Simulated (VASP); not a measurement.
# NbB2 (P6/mmm) in VASP: further runs

NbB2 is run at these levels: PBEsol; tasks: relaxation of shape and atoms at fixed volume.

All numbers are computed with VASP 6.6.1; they aren't measurements. Logs are shortened: lines on timing, memory, paths and dates and some standing lists are left out, and cuts for length are marked.

## 1. The cell of the first run

The structure is hexagonal, space group P6/mmm (No. 191). Conventional cell: a = 2.974 Å, b = 2.974 Å, c = 3.135 Å, α = 90.00°, β = 90.00°, γ = 120.00°. Within 3.2 Å of Nb (site symmetry 6/mmm) lie 12 B at 2.33 Å and 8 Nb at 2.97 to 3.13 Å. B (site symmetry -6m2) has 3 B at 1.72 Å and 6 Nb at 2.33 Å within 2.4 Å.

## 2. Relaxation of shape and atoms at fixed volume, PBEsol (8.01 Å³/atom)

Contents of INCAR:

```
PREC = Accurate
ENCUT = 600
EDIFF = 1E-6
ISMEAR = 0
SIGMA = 0.1
LREAL = False
LASPH = True
NELM = 60
ALGO = Normal
ISIF = 4
LWAVE = False
LCHARG = False
GGA = PS
IBRION = 2
NSW = 50
EDIFFG = -0.01
```

Contents of KPOINTS:

```
regular mesh
0
Gamma
  18 18 12
```

Contents of POSCAR:

```
NbB2
1.0
    2.9743550947      0.0000000000      0.0000000000
   -1.4871775474      2.5758670719      0.0000000000
    0.0000000000      0.0000000000      3.1348484604
Nb B
1 2
Direct
    0.0000000000      0.0000000000      0.0000000000
    0.3333333333      0.6666666667      0.5000000000
    0.6666666667      0.3333333333      0.5000000000
```

Potentials or basis: VASP PAW PBE potentials, release 64 (Nb_sv, B).

Command:

```
> cat potpaw_PBE.64/Nb_sv/POTCAR potpaw_PBE.64/B/POTCAR > POTCAR
> mpirun -np 1 vasp_std > vasp.out
```

OUTCAR:

```text
PREC = Accurate
   ENCUT = 600
   EDIFF = 1E-6
   ISMEAR = 0
   LREAL = False
   LASPH = True
   NELM = 60
   ISIF = 4
   GGA = PS
   IBRION = 2
   NSW = 50
   EDIFFG = -0.01

 ion  position               nearest neighbor table
   1  0.000  0.000  0.000-   2 2.33   3 2.33   2 2.33   3 2.33   3 2.33   3 2.33   2 2.33   2 2.33
                             3 2.33   3 2.33   2 2.33   2 2.33
   2  0.333  0.667  0.500-   3 1.72   3 1.72   3 1.72   1 2.33   1 2.33   1 2.33   1 2.33   1 2.33
                             1 2.33
   3  0.667  0.333  0.500-   2 1.72   2 1.72   2 1.72   1 2.33   1 2.33   1 2.33   1 2.33   1 2.33
                             1 2.33

  LATTYP: Found a hexagonal cell.
 ALAT       =     2.9743550947
 C/A-ratio  =     1.0539590468

  Lattice vectors:

 A1 = (   2.9743550947,   0.0000000000,   0.0000000000)
 A2 = (  -1.4871775474,   2.5758670719,   0.0000000000)
 A3 = (   0.0000000000,   0.0000000000,   3.1348484604)

Analysis of symmetry for initial positions (statically):
=====================================================================
 Subroutine PRICEL returns:
 Original cell was already a primitive cell.

 Routine SETGRP: Setting up the symmetry group for a
 hexagonal supercell.

 Subroutine GETGRP returns: Found 24 space group operations
 (whereof 24 operations were pure point group operations)
 out of a pool of 24 trial point group operations.

The static configuration has the point symmetry D_6h.

Analysis of symmetry for dynamics (positions and initial velocities):
=====================================================================
 Subroutine PRICEL returns:
 Original cell was already a primitive cell.

 Routine SETGRP: Setting up the symmetry group for a
 hexagonal supercell.

 Subroutine GETGRP returns: Found 24 space group operations
 (whereof 24 operations were pure point group operations)
 out of a pool of 24 trial point group operations.

The dynamic configuration has the point symmetry D_6h.

 Subroutine INISYM returns: Found 24 space group operations
 (whereof 24 operations are pure point group operations),
 and found     1 'primitive' translations

----------------------------------------------------------------------------------------

                                     Primitive cell

  volume of cell :      24.0178

  direct lattice vectors                    reciprocal lattice vectors
     2.974355095  0.000000000  0.000000000     0.336207335  0.194109395  0.000000000
    -1.487177547  2.575867072  0.000000000     0.000000000  0.388218791  0.000000000
     0.000000000  0.000000000  3.134848460     0.000000000  0.000000000  0.318994686

  length of vectors
     2.974355095  2.974355095  3.134848460     0.388218791  0.388218791  0.318994686

  position of ions in fractional coordinates (direct lattice)
     0.000000000  0.000000000  0.000000000
     0.333333333  0.666666667  0.500000000
     0.666666667  0.333333333  0.500000000

  ion indices of the primitive-cell ions
   primitive index   ion index
                 1           1
                 2           2
                 3           3

----------------------------------------------------------------------------------------

 KPOINTS: regular mesh

Automatic generation of k-mesh.
 Grid dimensions read from file:
 generate k-points for:   18   18   12

 Generating k-lattice:

  Cartesian coordinates                     Fractional coordinates (reciprocal lattice)
     0.018678185  0.010783855  0.000000000     0.055555556  0.000000000  0.000000000
     0.000000000  0.021567711  0.000000000     0.000000000  0.055555556  0.000000000
     0.000000000  0.000000000  0.026582890     0.000000000  0.000000000  0.083333333

  Length of vectors
[... 72 lines left out ...]
   IALGO  =     38    algorithm
   IMIX   =      4    mixing-type and parameters
     AMIX     =   0.40;   BMIX     =  1.00
     AMIX_MAG =   1.60;   BMIX_MAG =  1.00
  volume/ion in A,a.u.               =       8.01        54.03
  Fermi-wavevector in a.u.,A,eV,Ry     =   1.514079  2.861194 31.190459  2.292434
  Thomas-Fermi vector in A             =   2.623784
   LORBIT       =      0    0 simple, 1 ext, 2 COOP (PROOUT), +10 PAW based schemes
   GGA     = PS    functional components
   LHFCALC =     F    Hartree Fock is set to
   AEXX    =    0.0000 exact exchange contribution
   IVDW    =     0    specifies the selected vdW correction
   LEPSILON=     F    determine dielectric tensor
   LRPA    =     F    only Hartree local field effects (RPA)
 conjugate gradient relaxation of ions
 non-spin polarized calculation
 Gauss-broadening in eV      SIGMA  =   0.10
  energy-cutoff  :      600.00
  volume of cell :       24.02
 maximum number of plane-waves:       820
 NGX is ok and might be reduce to    24
   NGX = 11   NGY = 11   NGZ = 13

--------------------------------------- Ionic step        1  -------------------------------------------

 number of electron      19.0000000 magnetization

 Free energy of the ion-electron system (eV)
  ---------------------------------------------------
  ext. energy  EPLUGINS =         0.00000000
  ---------------------------------------------------
  free energy    TOTEN  =       -26.95454247 eV

  energy without entropy =      -26.95046312  energy(sigma->0) =      -26.95250280

------------------------ aborting loop because EDIFF is reached ----------------------------------------

  FORCE on cell =-STRESS in cart. coord.  units (eV):
  Direction    XX          YY          ZZ          XY          YZ          ZX
  --------------------------------------------------------------------------------------
  -------------------------------------------------------------------------------------
  Total        7.4811161      7.4811161      7.2982853     -0.0000000     -0.0000000     -0.0000000
  in kB      499.0501187    499.0501187    486.8538442     -0.0000000     -0.0000000     -0.0000000
  external PRESSURE =     494.9846939 kB  Pullay stress =       0.0000000 kB

 VOLUME and BASIS-vectors are now :
 -----------------------------------------------------------------------------
  energy-cutoff  :      600.00
  volume of cell :       24.02
      direct lattice vectors                 reciprocal lattice vectors
     2.974355095  0.000000000  0.000000000     0.336207335  0.194109395  0.000000000
    -1.487177547  2.575867072  0.000000000     0.000000000  0.388218791  0.000000000
     0.000000000  0.000000000  3.134848460     0.000000000  0.000000000  0.318994686

 POSITION                                       TOTAL-FORCE (eV/Angst)
 -----------------------------------------------------------------------------------
      0.00000      0.00000      0.00000         0.000000      0.000000      0.000000
     -0.00000      1.71724      1.56742        -0.000000      0.000000      0.000000
      1.48718      0.85862      1.56742         0.000000     -0.000000     -0.000000
 -----------------------------------------------------------------------------------
    total drift:                               -0.000000      0.000000      0.000000

  FREE ENERGIE OF THE ION-ELECTRON SYSTEM (eV)
  ---------------------------------------------------
  free  energy   TOTEN  =       -26.9545424723 eV

  energy  without entropy=      -26.9504631204  energy(sigma->0) =      -26.95250280

--------------------------------------- Ionic step        2  -------------------------------------------

 number of electron      19.0000000 magnetization

 Free energy of the ion-electron system (eV)
  ---------------------------------------------------
  ext. energy  EPLUGINS =         0.00000000
  ---------------------------------------------------
  free energy    TOTEN  =       -26.95472562 eV

  energy without entropy =      -26.95064646  energy(sigma->0) =      -26.95268604

 E-fermi :  14.5359     XC(G=0): -13.8846

 val. band max:       14.5340240760   @ k =   0.2222   0.0000   0.2500
 cond. band min:      14.5403172652   @ k =   0.1667   0.0000   0.3333
 fundamental gap:      0.0062931892
 Fermi energy:        14.5358966917

 k-point     1 :       0.0000    0.0000    0.0000
  band No.  band energies     occupation
      1     -41.0000      2.00000
      2     -17.2524      2.00000
      3     -16.6602      2.00000
      4     -16.6602      2.00000
      5      -0.6564      2.00000
      6       9.4170      2.00000
      7       9.4170      2.00000
      8       9.4893      2.00000
      9      11.3796      2.00000
     10      16.0951      0.00000
     11      16.0951      0.00000
     12      18.3728      0.00000
     13      18.3728      0.00000
[... 354 lines left out ...]
  band No.  band energies     occupation
      1     -40.8457      2.00000
      2     -17.7496      2.00000
      3     -17.0417      2.00000
      4     -17.0095      2.00000
      5       2.9637      2.00000
      6       4.8652      2.00000
      7       8.1330      2.00000
      8       8.8705      2.00000
      9      11.0672      2.00000
     10      13.3934      2.00000
     11      16.2564      0.00000
     12      18.0409      0.00000
     13      18.4321      0.00000

 [... further k-points ...]

------------------------ aborting loop because EDIFF is reached ----------------------------------------

  FORCE on cell =-STRESS in cart. coord.  units (eV):
  Direction    XX          YY          ZZ          XY          YZ          ZX
  --------------------------------------------------------------------------------------
  -------------------------------------------------------------------------------------
  Total        7.4164696      7.4164696      7.4090272     -0.0000000      0.0000000     -0.0000000
  in kB      494.7376799    494.7376799    494.2412139     -0.0000000      0.0000000     -0.0000000
  external PRESSURE =     494.5721912 kB  Pullay stress =       0.0000000 kB

 VOLUME and BASIS-vectors are now :
 -----------------------------------------------------------------------------
  energy-cutoff  :      600.00
  volume of cell :       24.02
      direct lattice vectors                 reciprocal lattice vectors
     2.977272905 -0.000000000 -0.000000000     0.335877843  0.193919163  0.000000000
    -1.488636452  2.578393970  0.000000000     0.000000000  0.387838326  0.000000000
     0.000000000 -0.000000000  3.128706994     0.000000000 -0.000000000  0.319620854

 POSITION                                       TOTAL-FORCE (eV/Angst)
 -----------------------------------------------------------------------------------
     -0.00000      0.00000      0.00000        -0.000000     -0.000000      0.000000
     -0.00000      1.71893      1.56435        -0.000000     -0.000000      0.000000
      1.48864      0.85946      1.56435         0.000000      0.000000     -0.000000
 -----------------------------------------------------------------------------------
    total drift:                               -0.000000      0.000000      0.000000

  FREE ENERGIE OF THE ION-ELECTRON SYSTEM (eV)
  ---------------------------------------------------
  free  energy   TOTEN  =       -26.9547256218 eV

  energy  without entropy=      -26.9506464557  energy(sigma->0) =      -26.95268604

 reached required accuracy - stopping structural energy minimisation
```

It used 98 s of CPU time on 1 thread of AMD EPYC 7R13 Processor (Zen 3), with other jobs on the host.

What came out:

- Free energy: -26.9547 eV
- Energy gained by relaxing: 0.1 meV/atom
- Ionic steps: 2
- Pressure after relaxing: 49.5 GPa
- Band gap on the k mesh: zero (an odd number of electrons rules out a gap without spin polarisation)

The path:
```
step  energy change (eV)  largest force (eV/Å)  pressure (GPa)  volume (Å³)
   1              0.0000                0.0000           49.50        24.02
   2             -0.0002                0.0000           49.46        24.02
```

Final structure:
```cif
data_structure
_symmetry_space_group_name_H-M 'P 1'
_symmetry_Int_Tables_number 1
_cell_length_a 2.9773
_cell_length_b 2.9773
_cell_length_c 3.1287
_cell_angle_alpha 90.000
_cell_angle_beta 90.000
_cell_angle_gamma 120.000
_cell_volume 24.02
loop_
_atom_site_label
_atom_site_type_symbol
_atom_site_fract_x
_atom_site_fract_y
_atom_site_fract_z
_atom_site_occupancy
Nb1 Nb 0.00000 0.00000 0.00000 1
B1 B 0.33333 0.66667 0.50000 1
B2 B 0.66667 0.33333 0.50000 1
```

Levels at points of the mesh, in eV from the Fermi level:
```tsv
k point	band 5	band 6	band 7	band 8	band 9	band 10	band 11	band 12	band 13
(0.00, 0.00, 0.00)	-15.19	-5.12	-5.12	-5.05	-3.16	1.56	1.56	3.84	3.84
(0.50, 0.00, 0.00)	-11.49	-10.06	-5.88	-5.29	-4.69	0.44	1.86	2.98	3.77
(0.00, 0.00, 0.50)	-12.13	-9.38	-2.38	-2.38	-2.29	-2.29	-1.45	-1.45	1.16
(0.50, 0.00, 0.50)	-12.37	-8.47	-7.22	-6.71	-3.40	2.87	3.51	4.04	6.12
```

Caveat: the PAW data sets were made with another functional, which shifts forces and pressure a little; an odd number of electrons without spin polarisation forces a metal; a magnetic or distorted state may lie lower.

## 3. Relaxation of shape and atoms at fixed volume, PBEsol (8.28 Å³/atom)

This run uses another cell than the first one, of 8.28 Å³/atom.

Contents of INCAR:

```
SYSTEM = NbB2
  PREC = Accurate
  ENCUT = 600
  EDIFF = 1E-7
  ISMEAR = 0
  SIGMA = 0.1
  LREAL = .False.
  LASPH = .True.
  NELM = 60
  ALGO = Normal
  ISIF = 4
  LWAVE = .False.
  LCHARG = .False.
  GGA = PS
  IBRION = 2
  NSW = 50
  EDIFFG = -0.01
```

Contents of KPOINTS:

```
regular mesh
0
Gamma
  18 18 12
  0 0 0
```

Contents of POSCAR:

```
NbB2
1.0
    3.0057221415      0.0000000000      0.0000000000
   -1.5028610708      2.6030317313      0.0000000000
    0.0000000000      0.0000000000      3.1744116350
Nb B
1 2
Direct
    0.0000000000      0.0000000000      0.0000000000
    0.3333333333      0.6666666667      0.5000000000
    0.6666666667      0.3333333333      0.5000000000
```

Potentials or basis: VASP PAW PBE potentials, release 64 (Nb_sv, B).

Command:

```
> cat potpaw_PBE.64/Nb_sv/POTCAR potpaw_PBE.64/B/POTCAR > POTCAR
> mpirun -np 1 vasp_std > vasp.out
```

It took 2.2 min on 1 thread of AMD EPYC 7R13 (Zen 3), shared host; peak memory 0.21 GiB.

Results (log left out):

| Property | Result |
| --- | --- |
| Free energy | -27.1679 eV |
| Energy gained by relaxing | 0.1 meV/atom |
| Ionic steps | 2 |
| Pressure after relaxing | 34.1 GPa |
| Band gap on the k mesh | zero (an odd number of electrons rules out a gap without spin polarisation) |

Stress tensor (GPa, compression positive):
```
34.10  0.00  0.00
 0.00 34.10  0.00
 0.00  0.00 34.02
```

The path:
| step | energy change (eV) | largest force (eV/Å) | pressure (GPa) | volume (Å³) |
| --- | --- | --- | --- | --- |
| 1 | 0.0000 | 0.0000 | 34.12 | 24.84 |
| 2 | -0.0002 | 0.0000 | 34.07 | 24.84 |

Final structure:
```
Nb B
1.0
     3.00871    0.00000    0.00000
    -1.50435    2.60562    0.00000
     0.00000    0.00000    3.16811
Nb B
1 2
Direct
  0.00000 0.00000 0.00000
  0.33333 0.66667 0.50000
  0.66667 0.33333 0.50000
```

Levels at points of the mesh, in eV from the Fermi level:
| k point | band 6 | band 7 | band 8 | band 9 | band 10 | band 11 | band 12 | band 13 |
| --- | --- | --- | --- | --- | --- | --- | --- | --- |
| (0.00, 0.00, 0.00) | -4.94 | -4.94 | -4.86 | -3.15 | 1.47 | 1.47 | 3.67 | 3.67 |
| (0.50, 0.00, 0.00) | -10.02 | -5.71 | -5.09 | -4.60 | 0.40 | 1.83 | 2.86 | 3.60 |
| (0.00, 0.00, 0.50) | -9.20 | -2.29 | -2.29 | -2.19 | -2.19 | -1.39 | -1.39 | 1.05 |
| (0.50, 0.00, 0.50) | -8.41 | -6.99 | -6.49 | -3.44 | 2.70 | 3.35 | 3.90 | 5.86 |

Caveat: the PAW data sets were made with another functional, which shifts forces and pressure a little; an odd number of electrons without spin polarisation forces a metal; a magnetic or distorted state may lie lower.
